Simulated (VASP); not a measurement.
# In4Te3 in VASP: further runs

Runs on In4Te3. Level: PBE. Tasks: work function.

All numbers are computed with VASP 6.6.1; they aren't measurements. Logs are shortened: lines on timing, memory, paths and dates and some standing lists are left out, and cuts for length are marked.

### Step 1. Starting point

The cell holds a slab with vacuum, 7 atoms: a = 3.610 Å, b = 3.610 Å, c = 25.830 Å, α = 90.00°, β = 90.00°, γ = 90.00°.

### Step 2. Work function, PBE

File INCAR:

```
SYSTEM = In4Te3
ADDGRID = .TRUE.
ALGO = Normal
DIPOL = 0.5 0.5 0.500
EDIFF = 1E-7
EFIELD = -0.3
ENCUT = 520
GGA = PE
IDIPOL = 3
ISIF = 2
ISMEAR = -1
LASPH = .TRUE.
LCHARG = .FALSE.
LDIPOL = .TRUE.
LREAL = .FALSE.
LVACPOTAV = .TRUE.
LVHAR = .TRUE.
LWAVE = .FALSE.
NELM = 60
PREC = Accurate
SIGMA = 0.05
```

File KPOINTS:

```
k-points
0
Monkhorst
  7 7 1
  0 0 0
```

File POSCAR:

```
In4Te3
1.0
    3.6100000000      0.0000000000      0.0000000000
    0.0000000000      3.6100000000      0.0000000000
    0.0000000000      0.0000000000     25.8300000000
In Te
4 3
Direct
    0.0000000000      0.0000000000      0.2903600465
    0.0000000000      0.0000000000      0.4301200155
    0.0000000000      0.0000000000      0.5698799845
    0.0000000000      0.0000000000      0.7096399535
    0.5000000000      0.5000000000      0.3602400310
    0.5000000000      0.5000000000      0.5000000000
    0.5000000000      0.5000000000      0.6397599690
```

Potentials or basis: VASP PAW PBE potentials, release 64 (In_d, Te).

Run with:

```bash
$ cat potpaw_PBE.64/In_d/POTCAR potpaw_PBE.64/Te/POTCAR > POTCAR
$ mpirun -np 1 vasp_std > vasp.out
```

OUTCAR:

```text
SYSTEM = In4Te3
   EDIFF = 1E-7
   ENCUT = 520
   GGA = PE
   ISIF = 2
   ISMEAR = -1
   LASPH = .TRUE.
   LREAL = .FALSE.
   NELM = 60
   PREC = Accurate

 ion  position               nearest neighbor table
   1  0.000  0.000  0.290-   5 3.13   5 3.13   5 3.13   5 3.13   2 3.61
   2  0.000  0.000  0.430-   5 3.13   6 3.13   5 3.13   6 3.13   5 3.13   6 3.13   5 3.13   6 3.13
                             3 3.61   1 3.61
   3  0.000  0.000  0.570-   6 3.13   7 3.13   6 3.13   7 3.13   6 3.13   7 3.13   6 3.13   7 3.13
                             2 3.61   4 3.61
   4  0.000  0.000  0.710-   7 3.13   7 3.13   7 3.13   7 3.13   3 3.61
   5  0.500  0.500  0.360-   2 3.13   2 3.13   2 3.13   2 3.13   1 3.13   1 3.13   1 3.13   1 3.13
                             6 3.61
   6  0.500  0.500  0.500-   2 3.13   3 3.13   2 3.13   3 3.13   2 3.13   3 3.13   2 3.13   3 3.13
                             5 3.61   7 3.61
   7  0.500  0.500  0.640-   3 3.13   3 3.13   3 3.13   3 3.13   4 3.13   4 3.13   4 3.13   4 3.13
                             6 3.61

  LATTYP: Found a simple tetragonal cell.
 ALAT       =     3.6100000000
 C/A-ratio  =     7.1551246537

  Lattice vectors:

 A1 = (   3.6100000000,   0.0000000000,   0.0000000000)
 A2 = (   0.0000000000,   3.6100000000,   0.0000000000)
 A3 = (   0.0000000000,   0.0000000000,  25.8300000000)

Analysis of symmetry for initial positions (statically):
=====================================================================
 Subroutine PRICEL returns:
 Original cell was already a primitive cell.

 Routine SETGRP: Setting up the symmetry group for a
 simple tetragonal supercell.

 Subroutine GETGRP returns: Found 16 space group operations
 (whereof 16 operations were pure point group operations)
 out of a pool of 16 trial point group operations.

The static configuration has the point symmetry D_4h.

Analysis of symmetry for dynamics (positions and initial velocities):
=====================================================================
 An external electric field (EFIELD) may reduce the allowed symmetry operations
 Subroutine PRICEL returns:
 Original cell was already a primitive cell.

 Routine SETGRP: Setting up the symmetry group for a
 simple tetragonal supercell.

 Subroutine GETGRP returns: Found  8 space group operations
 (whereof  8 operations were pure point group operations)
 out of a pool of 16 trial point group operations.

The dynamic configuration has the point symmetry C_4v.
[... 92 lines left out ...]
   ENCUT  =  520.0 eV  38.22 Ry    6.18 a.u.   6.71  6.71 48.03*2*pi/ulx,y,z
   NELM   =     60;   NELMIN=  2; NELMDL= -5     # of ELM steps
   EDIFF  = 0.1E-06   stopping-criterion for ELM
   LREAL  =      F    real-space projection
[... 7 lines left out ...]
   TEBEG  =    0.0;   TEEND  =   0.0 temperature during run
   PSTRESS=    0.0 pullay stress
   NELECT =      70.0000    total number of electrons
   NUPDOWN=      -1.0000    fix difference up-down
   EMIN   =  10.00;   EMAX   =-10.00  energy-range for DOS
   EFERMI =   0.00;   METHOD = LEGACY
   ISMEAR =    -1;   SIGMA  =   0.05  broadening in eV -4-tet -1-fermi 0-gaus
   EFERMI_NEDOS =   21; number of points for ismear=-14 and -15
   IALGO  =     38    algorithm
   IMIX   =      4    mixing-type and parameters
     AMIX     =   0.40;   BMIX     =  1.00
     AMIX_MAG =   1.60;   BMIX_MAG =  1.00
  volume/ion in A,a.u.               =      48.09       324.52
  Fermi-wavevector in a.u.,A,eV,Ry     =   0.969902  1.832849 12.799138  0.940710
  Thomas-Fermi vector in A             =   2.099993
   LORBIT       =      0    0 simple, 1 ext, 2 COOP (PROOUT), +10 PAW based schemes
   GGA     = PE    functional components
   LHFCALC =     F    Hartree Fock is set to
   AEXX    =    0.0000 exact exchange contribution
   IVDW    =     0    specifies the selected vdW correction
   LEPSILON=     F    determine dielectric tensor
   LRPA    =     F    only Hartree local field effects (RPA)
 non-spin polarized calculation
  energy-cutoff  :      520.00
  volume of cell :      336.62
 maximum number of plane-waves:      9100
 NGX is ok and might be reduce to    28
   NGX = 13   NGY = 13   NGZ = 97

 number of electron      70.0000002 magnetization

 dipolmoment           0.000000      0.000000     -0.302254 electrons x Angstroem

 Free energy of the ion-electron system (eV)
  ---------------------------------------------------
  ext. energy  EPLUGINS =         0.00000000
  ---------------------------------------------------
  free energy    TOTEN  =       -18.88311911 eV

  energy without entropy =      -18.85094041  energy(sigma->0) =      -18.86702976

 E-fermi :   2.6226     XC(G=0):  -6.0252

 val. band max:        2.5408895998   @ k =   0.2857   0.1429   0.0000
 cond. band min:       2.6746534965   @ k =   0.2857   0.0000   0.0000
 fundamental gap:      0.1337638967
 Fermi energy:         2.6226323704

 k-point     1 :       0.0000    0.0000    0.0000
  band No.  band energies     occupation
      1     -12.2525      2.00000
      2     -12.2387      2.00000
      3     -12.2135      2.00000
      4     -12.1409      2.00000
      5     -12.1279      2.00000
      6     -12.1279      2.00000
[... 439 lines left out ...]
     41       3.9372      0.00000
     42       4.3822      0.00000

------------------------ aborting loop because EDIFF is reached ----------------------------------------

  FORCE on cell =-STRESS in cart. coord.  units (eV):
  Direction    XX          YY          ZZ          XY          YZ          ZX
  --------------------------------------------------------------------------------------
  -------------------------------------------------------------------------------------
  Total       11.5617944     11.5617944     11.2142020      0.0000000     -0.0000000      0.0000000
  in kB       55.0296833     55.0296833     53.3752776      0.0000000     -0.0000000      0.0000000
  external PRESSURE =      54.4782147 kB  Pullay stress =       0.0000000 kB

 VOLUME and BASIS-vectors are now :
 -----------------------------------------------------------------------------
  energy-cutoff  :      520.00
  volume of cell :      336.62
      direct lattice vectors                 reciprocal lattice vectors
     3.610000000  0.000000000  0.000000000     0.277008310  0.000000000  0.000000000
     0.000000000  3.610000000  0.000000000     0.000000000  0.277008310  0.000000000
     0.000000000  0.000000000 25.830000000     0.000000000  0.000000000  0.038714673

 POSITION                                       TOTAL-FORCE (eV/Angst)
 -----------------------------------------------------------------------------------
      0.00000      0.00000      7.50000        -0.000000     -0.000000     -0.776481
      0.00000      0.00000     11.11000        -0.000000      0.000000      0.063117
      0.00000      0.00000     14.72000         0.000000      0.000000     -0.050987
      0.00000      0.00000     18.33000         0.000000      0.000000      0.823530
      1.80500      1.80500      9.30500         0.000000      0.000000     -0.432554
      1.80500      1.80500     12.91500         0.000000     -0.000000      0.008586
      1.80500      1.80500     16.52500         0.000000      0.000000      0.364788
 -----------------------------------------------------------------------------------
    total drift:                               -0.000000     -0.000000     -0.000017

  FREE ENERGIE OF THE ION-ELECTRON SYSTEM (eV)
  ---------------------------------------------------
  free  energy   TOTEN  =       -18.8831191131 eV

  energy  without entropy=      -18.8509404067  energy(sigma->0) =      -18.86702976
```

OSZICAR:

```text
N       E                     dE             d eps       ncg     rms          rms(c)
DAV:   1     0.651316476819E+03    0.65132E+03   -0.31014E+04   864   0.163E+03
DAV:   2     0.627150141775E+02   -0.58860E+03   -0.57733E+03   920   0.410E+02
DAV:   3    -0.162343747611E+02   -0.78949E+02   -0.77668E+02  1022   0.186E+02
DAV:   4    -0.208857535925E+02   -0.46514E+01   -0.46254E+01  1120   0.447E+01
[... 51 lines left out ...]
DAV:  56    -0.188831185151E+02   -0.48119E-06   -0.79058E-08   536   0.372E-03    0.261E-03
DAV:  57    -0.188831187549E+02   -0.23985E-06   -0.26459E-08   554   0.187E-03    0.602E-04
DAV:  58    -0.188831189261E+02   -0.17115E-06   -0.11374E-08   546   0.104E-03    0.774E-04
DAV:  59    -0.188831190620E+02   -0.13596E-06   -0.42391E-09   538   0.562E-04    0.810E-04
DAV:  60    -0.188831191131E+02   -0.51082E-07   -0.20971E-09   564   0.331E-04
   1 F= -.18883119E+02 E0= -.18867030E+02  d E =-.321787E-01
```

Run time: 16 min. Hardware: 1 thread of Intel Xeon Platinum 8259CL at 2.50GHz (Skylake/Cascade Lake), shared host; peak memory 0.66 GiB.

What came out:

```yaml
Free_energy: -18.8831 eV
Largest_force: 0.824 eV/Å
```

Forces on the atoms (eV/Å):
```
In   0.000  0.000 -0.776
In   0.000  0.000  0.063
In   0.000  0.000 -0.051
In   0.000  0.000  0.824
Te   0.000  0.000 -0.433
Te   0.000  0.000  0.009
Te   0.000  0.000  0.365
```

The run has no spin-orbit coupling, so splittings on Te are missing.

### Step 3. Work function, PBE (the (1 0 0) slab of InTe, cut from the database cell, not relaxed)

File INCAR:

```
  ALGO = Normal
  DIPOL = 0.5 0.5 0.500
  EDIFF = 1E-6
  ENCUT = 520
  GGA = PE
  IDIPOL = 3
  ISIF = 2
  ISMEAR = 0
  LASPH = T
  LCHARG = T
  LDIPOL = T
  LELF = T
  LREAL = F
  LVACPOTAV = T
  LVHAR = T
  LWAVE = F
  NELM = 60
  PREC = Accurate
  SIGMA = 0.05
```

File KPOINTS:

```
k-points
0
Gamma
  7 7 1
```

POSCAR is that of step 2.

Potentials or basis: VASP PAW PBE potentials, release 64 (In_d, Te).

Run with:

```bash
$ cat potpaw_PBE.64/In_d/POTCAR potpaw_PBE.64/Te/POTCAR > POTCAR
$ mpirun -np 1 vasp_std > vasp.out
```

OUTCAR:

```text
EDIFF = 1E-6
   ENCUT = 520
   GGA = PE
   ISIF = 2
   ISMEAR = 0
   LASPH = T
   LREAL = F
   NELM = 60
   PREC = Accurate

 ion  position               nearest neighbor table
   1  0.000  0.000  0.290-   5 3.13   5 3.13   5 3.13   5 3.13   2 3.61
   2  0.000  0.000  0.430-   5 3.13   6 3.13   5 3.13   6 3.13   5 3.13   6 3.13   5 3.13   6 3.13
                             3 3.61   1 3.61
   3  0.000  0.000  0.570-   6 3.13   7 3.13   6 3.13   7 3.13   6 3.13   7 3.13   6 3.13   7 3.13
                             2 3.61   4 3.61
   4  0.000  0.000  0.710-   7 3.13   7 3.13   7 3.13   7 3.13   3 3.61
[... 654 lines left out ...]
  in kB       54.5031690     54.5031690     53.4598504      0.0000000      0.0000000      0.0000000
  external PRESSURE =      54.1553961 kB  Pullay stress =       0.0000000 kB

 VOLUME and BASIS-vectors are now :
 -----------------------------------------------------------------------------
  energy-cutoff  :      520.00
  volume of cell :      336.62
      direct lattice vectors                 reciprocal lattice vectors
     3.610000000  0.000000000  0.000000000     0.277008310  0.000000000  0.000000000
     0.000000000  3.610000000  0.000000000     0.000000000  0.277008310  0.000000000
     0.000000000  0.000000000 25.830000000     0.000000000  0.000000000  0.038714673

 POSITION                                       TOTAL-FORCE (eV/Angst)
 -----------------------------------------------------------------------------------
      0.00000      0.00000      7.50000         0.000000      0.000000     -0.821990
      0.00000      0.00000     11.11000         0.000000      0.000000      0.062712
      0.00000      0.00000     14.72000        -0.000000      0.000000     -0.062712
      0.00000      0.00000     18.33000         0.000000      0.000000      0.821990
      1.80500      1.80500      9.30500        -0.000000      0.000000     -0.361772
      1.80500      1.80500     12.91500         0.000000      0.000000      0.000000
      1.80500      1.80500     16.52500         0.000000      0.000000      0.361772
 -----------------------------------------------------------------------------------
    total drift:                               -0.000000     -0.000000      0.000000

  FREE ENERGIE OF THE ION-ELECTRON SYSTEM (eV)
  ---------------------------------------------------
  free  energy   TOTEN  =       -18.8255444557 eV

  energy  without entropy=      -18.8238386352  energy(sigma->0) =      -18.82469155

 vacuum level on the upper side and lower side of the slab         6.737         6.737
```

OSZICAR:

```text
N       E                     dE             d eps       ncg     rms          rms(c)
DAV:   1     0.654031500419E+03    0.65403E+03   -0.31011E+04   880   0.163E+03
DAV:   2     0.633010876701E+02   -0.59073E+03   -0.57981E+03   908   0.407E+02
DAV:   3    -0.146756905278E+02   -0.77977E+02   -0.75959E+02  1036   0.182E+02
DAV:   4    -0.190047063016E+02   -0.43290E+01   -0.43009E+01  1032   0.437E+01
[... 15 lines left out ...]
DAV:  20    -0.188255241329E+02   -0.21826E-04   -0.50868E-07   606   0.414E-03    0.371E-03
DAV:  21    -0.188255331710E+02   -0.90381E-05   -0.18480E-07   602   0.203E-03    0.165E-03
DAV:  22    -0.188255421974E+02   -0.90264E-05   -0.28289E-07   582   0.157E-03    0.111E-03
DAV:  23    -0.188255438204E+02   -0.16230E-05   -0.47093E-08   566   0.137E-03    0.630E-04
DAV:  24    -0.188255444557E+02   -0.63533E-06   -0.21216E-08   548   0.954E-04
   1 F= -.18825544E+02 E0= -.18824692E+02  d E =-.170582E-02
```

stdout:

```text
POSCAR found type information on POSCAR InTe
 POSCAR found :  2 types and       7 ions
 scaLAPACK will be used
 LDA part: xc-table for (Slater+PW92), standard interpolation
 POSCAR, INCAR and KPOINTS ok, starting setup
 FFT: planning ... GRIDC
 FFT: planning ... GRID_SOFT
 FFT: planning ... GRID
 WAVECAR not read
 entering main loop
 -----------------------------------------------------------------------------
|                                                                             |
|           W    W    AA    RRRRR   N    N  II  N    N   GGGG   !!!           |
|           W    W   A  A   R    R  NN   N  II  NN   N  G    G  !!!           |
|           W    W  A    A  R    R  N N  N  II  N N  N  G       !!!           |
|           W WW W  AAAAAA  RRRRR   N  N N  II  N  N N  G  GGG   !            |
|           WW  WW  A    A  R   R   N   NN  II  N   NN  G    G                |
|           W    W  A    A  R    R  N    N  II  N    N   GGGG   !!!           |
|                                                                             |
|     Did not find any points to average over, which means that no vacuum     |
|     field-free region was found. Please increase the size of  your cell     |
|     in the dimension of the dipole correction to obtain accurate            |
|     workfunction values.                                                    |
|                                                                             |
 -----------------------------------------------------------------------------
```

Run time: 1.8 min. Hardware: 1 thread of Intel Xeon 6975P-C (Granite Rapids), shared host; peak memory 0.45 GiB.

Results:

```
Free energy                     : -18.8255 eV
Largest force                   : 0.822 eV/Å
Band gap on the k mesh          : none (metal or under the smearing width)
Work function of the upper face : 4.13 eV
Work function of the lower face : 4.13 eV
```

Forces in eV/Å, atoms in the order of the input:
```
In   0.000  0.000 -0.822
In   0.000  0.000  0.063
In   0.000  0.000 -0.063
In   0.000  0.000  0.822
Te   0.000  0.000 -0.362
Te   0.000  0.000  0.000
Te   0.000  0.000  0.362
```

Levels at points of the mesh, in eV from the Fermi level:
```csv
k point,band 33,band 34,band 35,band 36,band 37,band 38
"(0.00, 0.00, 0.00)",-0.42,-0.39,-0.39,0.41,1.39,3.12
```

Spin-orbit coupling is left out, which matters for the levels of Te.
